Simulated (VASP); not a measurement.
# CaHBr (P4/nmm) in VASP: single point with r2SCAN

Aim: the single point of CaHBr with r2SCAN.

Program: VASP 6.6.1. These are calculated values, not measurements. Logs are shortened: lines on timing, memory, paths and dates and some standing lists are left out, and cuts for length are marked.

## Step 1: The cell of the first run

It takes space group P4/nmm (No. 129, tetragonal). The conventional cell has a = 3.829 Å, b = 3.829 Å, c = 8.259 Å, α = 90.00°, β = 90.00°, γ = 90.00°. Within 3.1 Å of Ca (site symmetry 4mm) lie 4 H at 2.31 Å and 4 Br at 3.02 Å. H (site symmetry -4m2) has 4 Ca at 2.31 Å and 4 H at 2.71 Å within 3.1 Å. Br (site symmetry 4mm) has 5 Ca at 3.02 to 3.94 Å and 4 H at 3.26 Å and 8 Br at 3.83 to 4.03 Å within 4.1 Å.

## Step 2: Single point, r2SCAN

Contents of POSCAR:

```
CaHBr
1.0
    3.8294331008      0.0000000000      0.0000000000
    0.0000000000      3.8294331008      0.0000000000
    0.0000000000      0.0000000000      8.2589230453
Ca H Br
2 2 2
Direct
    0.0000000000      0.5000000000      0.1572648355
    0.5000000000      0.0000000000      0.8427351645
    0.5000000000      0.5000000000      0.0000000000
    0.0000000000      0.0000000000      0.0000000000
    0.0000000000      0.5000000000      0.6805048007
    0.5000000000      0.0000000000      0.3194951993
```

Contents of INCAR.step1:

```
SYSTEM = CaHBr
PREC = Accurate
ENCUT = 520
ISMEAR = 0
SIGMA = 0.02
LREAL = .FALSE.
LASPH = .TRUE.
NELM = 100
NBANDS = 27
GGA = PE
ALGO = Normal
EDIFF = 1E-4
LWAVE = .TRUE.
LCHARG = .FALSE.
```

Contents of INCAR.step2:

```
SYSTEM = CaHBr
PREC = Accurate
ENCUT = 520
EDIFF = 1E-6
ISMEAR = 0
SIGMA = 0.02
LREAL = .FALSE.
LASPH = .TRUE.
NELM = 100
ALGO = Normal
ISIF = 2
LWAVE = .FALSE.
LCHARG = .FALSE.
METAGGA = R2SCAN
LMIXTAU = .TRUE.
NBANDS = 27
ISTART = 1
```

Contents of KPOINTS:

```
Automatic mesh
0
G
  6 6 4
  0 0 0
```

Potentials or basis: VASP PAW PBE potentials, release 64 (Ca_sv, H, Br).

Started as:

```
> cat potpaw_PBE.64/Ca_sv/POTCAR potpaw_PBE.64/H/POTCAR potpaw_PBE.64/Br/POTCAR > POTCAR
> cp INCAR.step1 INCAR
> mpirun -np 1 vasp_std > vasp.out
> cp INCAR.step2 INCAR
> mpirun -np 1 vasp_std > vasp.out
```

OUTCAR:

```text
SYSTEM = CaHBr
   PREC = Accurate
   ENCUT = 520
   EDIFF = 1E-6
   ISMEAR = 0
   LREAL = .FALSE.
   LASPH = .TRUE.
   NELM = 100
   ISIF = 2
   METAGGA = R2SCAN
   ISTART = 1

 ion  position               nearest neighbor table
   1  0.000  0.500  0.157-
   2  0.500  0.000  0.843-
   3  0.500  0.500  0.000-
   4  0.000  0.000  0.000-
   5  0.000  0.500  0.681-
   6  0.500  0.000  0.319-

  LATTYP: Found a simple tetragonal cell.
 ALAT       =     3.8294331008
 C/A-ratio  =     2.1566959986

  Lattice vectors:

 A1 = (   3.8294331008,   0.0000000000,   0.0000000000)
 A2 = (   0.0000000000,   3.8294331008,   0.0000000000)
 A3 = (   0.0000000000,   0.0000000000,   8.2589230453)

Analysis of symmetry for initial positions (statically):
=====================================================================
 Subroutine PRICEL returns:
 Original cell was already a primitive cell.

 Routine SETGRP: Setting up the symmetry group for a
 simple tetragonal supercell.

 Subroutine GETGRP returns: Found 16 space group operations
 (whereof  8 operations were pure point group operations)
 out of a pool of 16 trial point group operations.

The static configuration has the point symmetry D_2d.
 The point group associated with its full space group is D_4h.

Analysis of symmetry for dynamics (positions and initial velocities):
=====================================================================
 Subroutine PRICEL returns:
 Original cell was already a primitive cell.

 Routine SETGRP: Setting up the symmetry group for a
 simple tetragonal supercell.

 Subroutine GETGRP returns: Found 16 space group operations
 (whereof  8 operations were pure point group operations)
 out of a pool of 16 trial point group operations.

The dynamic configuration has the point symmetry D_2d.
 The point group associated with its full space group is D_4h.

 Subroutine INISYM returns: Found 16 space group operations
 (whereof  8 operations are pure point group operations),
 and found     1 'primitive' translations

----------------------------------------------------------------------------------------

                                     Primitive cell

  volume of cell :     121.1135

  direct lattice vectors                    reciprocal lattice vectors
     3.829433101  0.000000000  0.000000000     0.261135258  0.000000000  0.000000000
     0.000000000  3.829433101  0.000000000     0.000000000  0.261135258  0.000000000
     0.000000000  0.000000000  8.258923045     0.000000000  0.000000000  0.121081162

  length of vectors
     3.829433101  3.829433101  8.258923045     0.261135258  0.261135258  0.121081162

  position of ions in fractional coordinates (direct lattice)
     0.000000000  0.500000000  0.157264836
     0.500000000  0.000000000  0.842735164
     0.500000000  0.500000000  0.000000000
     0.000000000  0.000000000  0.000000000
     0.000000000  0.500000000  0.680504801
     0.500000000  0.000000000  0.319495199

  ion indices of the primitive-cell ions
   primitive index   ion index
                 1           1
                 2           2
                 3           3
                 4           4
                 5           5
                 6           6

----------------------------------------------------------------------------------------

 KPOINTS: Automatic mesh

Automatic generation of k-mesh.
 Grid dimensions read from file:
 generate k-points for:    6    6    4

 Generating k-lattice:

  Cartesian coordinates                     Fractional coordinates (reciprocal lattice)
     0.043522543  0.000000000  0.000000000     0.166666667  0.000000000  0.000000000
     0.000000000  0.043522543  0.000000000     0.000000000  0.166666667  0.000000000
     0.000000000  0.000000000  0.030270291     0.000000000  0.000000000  0.250000000

  Length of vectors
     0.043522543  0.043522543  0.030270291

  Shift w.r.t. Gamma in fractional coordinates (k-lattice)
     0.000000000  0.000000000  0.000000000

 Subroutine IBZKPT returns following result:
 ===========================================

 Found     30 irreducible k-points:

 Following reciprocal coordinates:
            Coordinates               Weight
  0.000000  0.000000  0.000000      1.000000
  0.166667  0.000000  0.000000      4.000000
  0.333333  0.000000  0.000000      4.000000
  0.500000  0.000000  0.000000      2.000000
  0.166667  0.166667  0.000000      4.000000
  0.333333  0.166667  0.000000      8.000000
[... 16 lines left out ...]
  0.333333  0.000000  0.500000      4.000000
  0.500000  0.000000  0.500000      2.000000
 [... further k-points ...]
   k-points           NKPTS =     30   k-points in BZ     NKDIM =     30   number of bands    NBANDS=     27
   number of dos      NEDOS =    301   number of ions     NIONS =      6
   total plane-waves  NPLWV =  50176
   dimension x,y,z NGX =    28 NGY =   28 NGZ =   64
   dimension x,y,z NGXF=    56 NGYF=   56 NGZF=  128
   ions per type =               2   2   2
   NGX,Y,Z   is equivalent  to a cutoff of  12.16, 12.16, 12.88 a.u.
   NGXF,Y,Z  is equivalent  to a cutoff of  24.31, 24.31, 25.77 a.u.
 SYSTEM =  CaHBr
   PREC   = accura    normal or accurate (medium, high low for compatibility)
   ISTART =      1    job   : 0-new  1-cont  2-samecut
   ICHARG =      0    charge: 1-file 2-atom 10-const
   ISPIN  =      1    spin polarized calculation?
   LNONCOLLINEAR =      F non collinear calculations
   LSORBIT =      F    spin-orbit coupling
   LASPH  =      T    aspherical Exc in radial PAW
   ENCUT  =  520.0 eV  38.22 Ry    6.18 a.u.   7.12  7.12 15.36*2*pi/ulx,y,z
   NELM   =    100;   NELMIN=  2; NELMDL=  0     # of ELM steps
   EDIFF  = 0.1E-05   stopping-criterion for ELM
   LREAL  =      F    real-space projection
[... 7 lines left out ...]
   TEBEG  =    0.0;   TEEND  =   0.0 temperature during run
   PSTRESS=    0.0 pullay stress
   NELECT =      36.0000    total number of electrons
   NUPDOWN=      -1.0000    fix difference up-down
   EMIN   =  10.00;   EMAX   =-10.00  energy-range for DOS
   EFERMI =   0.00;   METHOD = LEGACY
   ISMEAR =     0;   SIGMA  =   0.02  broadening in eV -4-tet -1-fermi 0-gaus
   EFERMI_NEDOS =   21; number of points for ismear=-14 and -15
   IALGO  =     38    algorithm
   IMIX   =      4    mixing-type and parameters
     AMIX     =   0.40;   BMIX     =  1.00
     AMIX_MAG =   1.60;   BMIX_MAG =  1.00
  volume/ion in A,a.u.               =      20.19       136.22
  Fermi-wavevector in a.u.,A,eV,Ry     =   1.092559  2.064637 16.241070  1.193685
  Thomas-Fermi vector in A             =   2.228827
   LORBIT       =      0    0 simple, 1 ext, 2 COOP (PROOUT), +10 PAW based schemes
   METAGGA = R2SCAN    functional components
   LHFCALC =     F    Hartree Fock is set to
   AEXX    =    0.0000 exact exchange contribution
   IVDW    =     0    specifies the selected vdW correction
   LEPSILON=     F    determine dielectric tensor
   LRPA    =     F    only Hartree local field effects (RPA)
 non-spin polarized calculation
 Gauss-broadening in eV      SIGMA  =   0.02
  energy-cutoff  :      520.00
  volume of cell :      121.11
 maximum number of plane-waves:      3292
   NGX = 15   NGY = 15   NGZ = 31

 number of electron      36.0000013 magnetization

 Free energy of the ion-electron system (eV)
  ---------------------------------------------------
  ext. energy  EPLUGINS =         0.00000000
  ---------------------------------------------------
  free energy    TOTEN  =       -56.67444459 eV

  energy without entropy =      -56.67444459  energy(sigma->0) =      -56.67444459

 E-fermi :   0.5433     XC(G=0):  -9.1711

 val. band max:        0.3714349401   @ k =   0.0000   0.0000   0.5000
 cond. band min:       5.0109066928   @ k =   0.0000   0.0000   0.5000
 fundamental gap:      4.6394717527
 Fermi energy:         0.5433158781

 k-point     1 :       0.0000    0.0000    0.0000
  band No.  band energies     occupation
      1     -39.9782      2.00000
      2     -39.9608      2.00000
      3     -20.2147      2.00000
      4     -20.1001      2.00000
      5     -20.0732      2.00000
      6     -20.0732      2.00000
[... 19 lines left out ...]
     26       7.5926      0.00000
     27       7.7208      0.00000

 k-point     2 :       0.1667    0.0000    0.0000
  band No.  band energies     occupation
      1     -39.9753      2.00000
      2     -39.9602      2.00000
      3     -20.2047      2.00000
      4     -20.1337      2.00000
      5     -20.0721      2.00000
      6     -20.0674      2.00000
[... 19 lines left out ...]
     26       7.7537      0.00000
     27       8.0135      0.00000

 k-point     3 :       0.3333    0.0000    0.0000
  band No.  band energies     occupation
      1     -39.9686      2.00000
      2     -39.9599      2.00000
      3     -20.1991      2.00000
      4     -20.1938      2.00000
      5     -20.1125      2.00000
      6     -20.0803      2.00000
[... 19 lines left out ...]
     26       7.5317      0.00000
     27       8.2339      0.00000

 k-point     4 :       0.5000    0.0000    0.0000
  band No.  band energies     occupation
      1     -39.9625      2.00000
      2     -39.9625      2.00000
      3     -20.2194      2.00000
      4     -20.2194      2.00000
      5     -20.1006      2.00000
      6     -20.1006      2.00000
[... 19 lines left out ...]
     26       7.9018      0.00000
     27       8.1932      0.00000
[... 516 lines left out ...]
      4     -20.1347      2.00000
      5     -20.0723      2.00000
      6     -20.0673      2.00000
[... 19 lines left out ...]
     26       7.5573      0.00000
     27       8.0720      0.00000

 k-point    23 :       0.3333    0.0000    0.5000
  band No.  band energies     occupation
      1     -39.9686      2.00000
      2     -39.9599      2.00000
      3     -20.1993      2.00000
      4     -20.1945      2.00000
      5     -20.1117      2.00000
      6     -20.0802      2.00000
[... 19 lines left out ...]
     26       7.4880      0.00000
     27       8.1823      0.00000

 k-point    24 :       0.5000    0.0000    0.5000
  band No.  band energies     occupation
      1     -39.9625      2.00000
      2     -39.9625      2.00000
      3     -20.2199      2.00000
      4     -20.2199      2.00000
      5     -20.1001      2.00000
      6     -20.1001      2.00000
[... 19 lines left out ...]
     26       7.7450      0.00000
     27       8.0980      0.00000

 [... further k-points ...]

------------------------ aborting loop because EDIFF is reached ----------------------------------------

  FORCE on cell =-STRESS in cart. coord.  units (eV):
  Direction    XX          YY          ZZ          XY          YZ          ZX
  --------------------------------------------------------------------------------------
  -------------------------------------------------------------------------------------
  Total        0.1776897      0.1776897      0.0522350      0.0000000      0.0000000      0.0000000
  in kB        2.3506088      2.3506088      0.6910029      0.0000000      0.0000000      0.0000000
  external PRESSURE =       1.7974068 kB  Pullay stress =       0.0000000 kB

 VOLUME and BASIS-vectors are now :
 -----------------------------------------------------------------------------
  energy-cutoff  :      520.00
  volume of cell :      121.11
      direct lattice vectors                 reciprocal lattice vectors
     3.829433101  0.000000000  0.000000000     0.261135258  0.000000000  0.000000000
     0.000000000  3.829433101  0.000000000     0.000000000  0.261135258  0.000000000
     0.000000000  0.000000000  8.258923045     0.000000000  0.000000000  0.121081162

 POSITION                                       TOTAL-FORCE (eV/Angst)
 -----------------------------------------------------------------------------------
      0.00000      1.91472      1.29884        -0.000000     -0.000000      0.002066
      1.91472      0.00000      6.96008         0.000000     -0.000000     -0.002066
      1.91472      1.91472      0.00000         0.000000      0.000000      0.000000
      0.00000      0.00000      0.00000        -0.000000     -0.000000      0.000000
      0.00000      1.91472      5.62024         0.000000      0.000000     -0.024846
      1.91472      0.00000      2.63869         0.000000     -0.000000      0.024846
 -----------------------------------------------------------------------------------
    total drift:                                0.000000      0.000000     -0.000000

  FREE ENERGIE OF THE ION-ELECTRON SYSTEM (eV)
  ---------------------------------------------------
  free  energy   TOTEN  =       -56.6744445888 eV

  energy  without entropy=      -56.6744445888  energy(sigma->0) =      -56.67444459
```

It took 7.3 min on 1 thread of Intel Xeon Platinum 8375C at 2.90GHz (Ice Lake), shared host; peak memory 0.28 GiB.

What came out:

```yaml
Free_energy: -56.6744 eV
Pressure: 0.2 GPa
Largest_force: 0.025 eV/Å
Band_gap_on_the_k_mesh: 4.64 eV
```

Forces on the atoms (eV/Å):
```
Ca   0.000  0.000  0.002
Ca   0.000  0.000 -0.002
H    0.000  0.000  0.000
H    0.000  0.000  0.000
Br   0.000  0.000 -0.025
Br   0.000  0.000  0.025
```

Stress tensor (GPa, compression positive):
```
0.24 0.00 0.00
0.00 0.24 0.00
0.00 0.00 0.07
```

Levels at points of the mesh, in eV from the valence-band top:
| k point | band 16 | band 17 | band 18 | band 19 | band 20 | band 21 |
| --- | --- | --- | --- | --- | --- | --- |
| (0.00, 0.00, 0.00) | -0.76 | -0.76 | -0.01 | 4.71 | 5.45 | 6.08 |
| (0.50, 0.00, 0.00) | -0.87 | -0.30 | -0.30 | 5.13 | 5.13 | 6.16 |
| (0.50, 0.50, 0.00) | -1.42 | -0.99 | -0.99 | 4.80 | 4.80 | 7.34 |
| (0.00, 0.00, 0.50) | -0.75 | -0.01 | 0.00 | 4.64 | 5.19 | 6.07 |
| (0.50, 0.00, 0.50) | -0.87 | -0.72 | -0.72 | 5.46 | 5.46 | 6.26 |
| (0.50, 0.50, 0.50) | -1.44 | -0.95 | -0.95 | 5.45 | 5.45 | 6.43 |

Caveat: the PAW data sets were made with another functional, which shifts forces and pressure a little. A k mesh can miss the band edges.
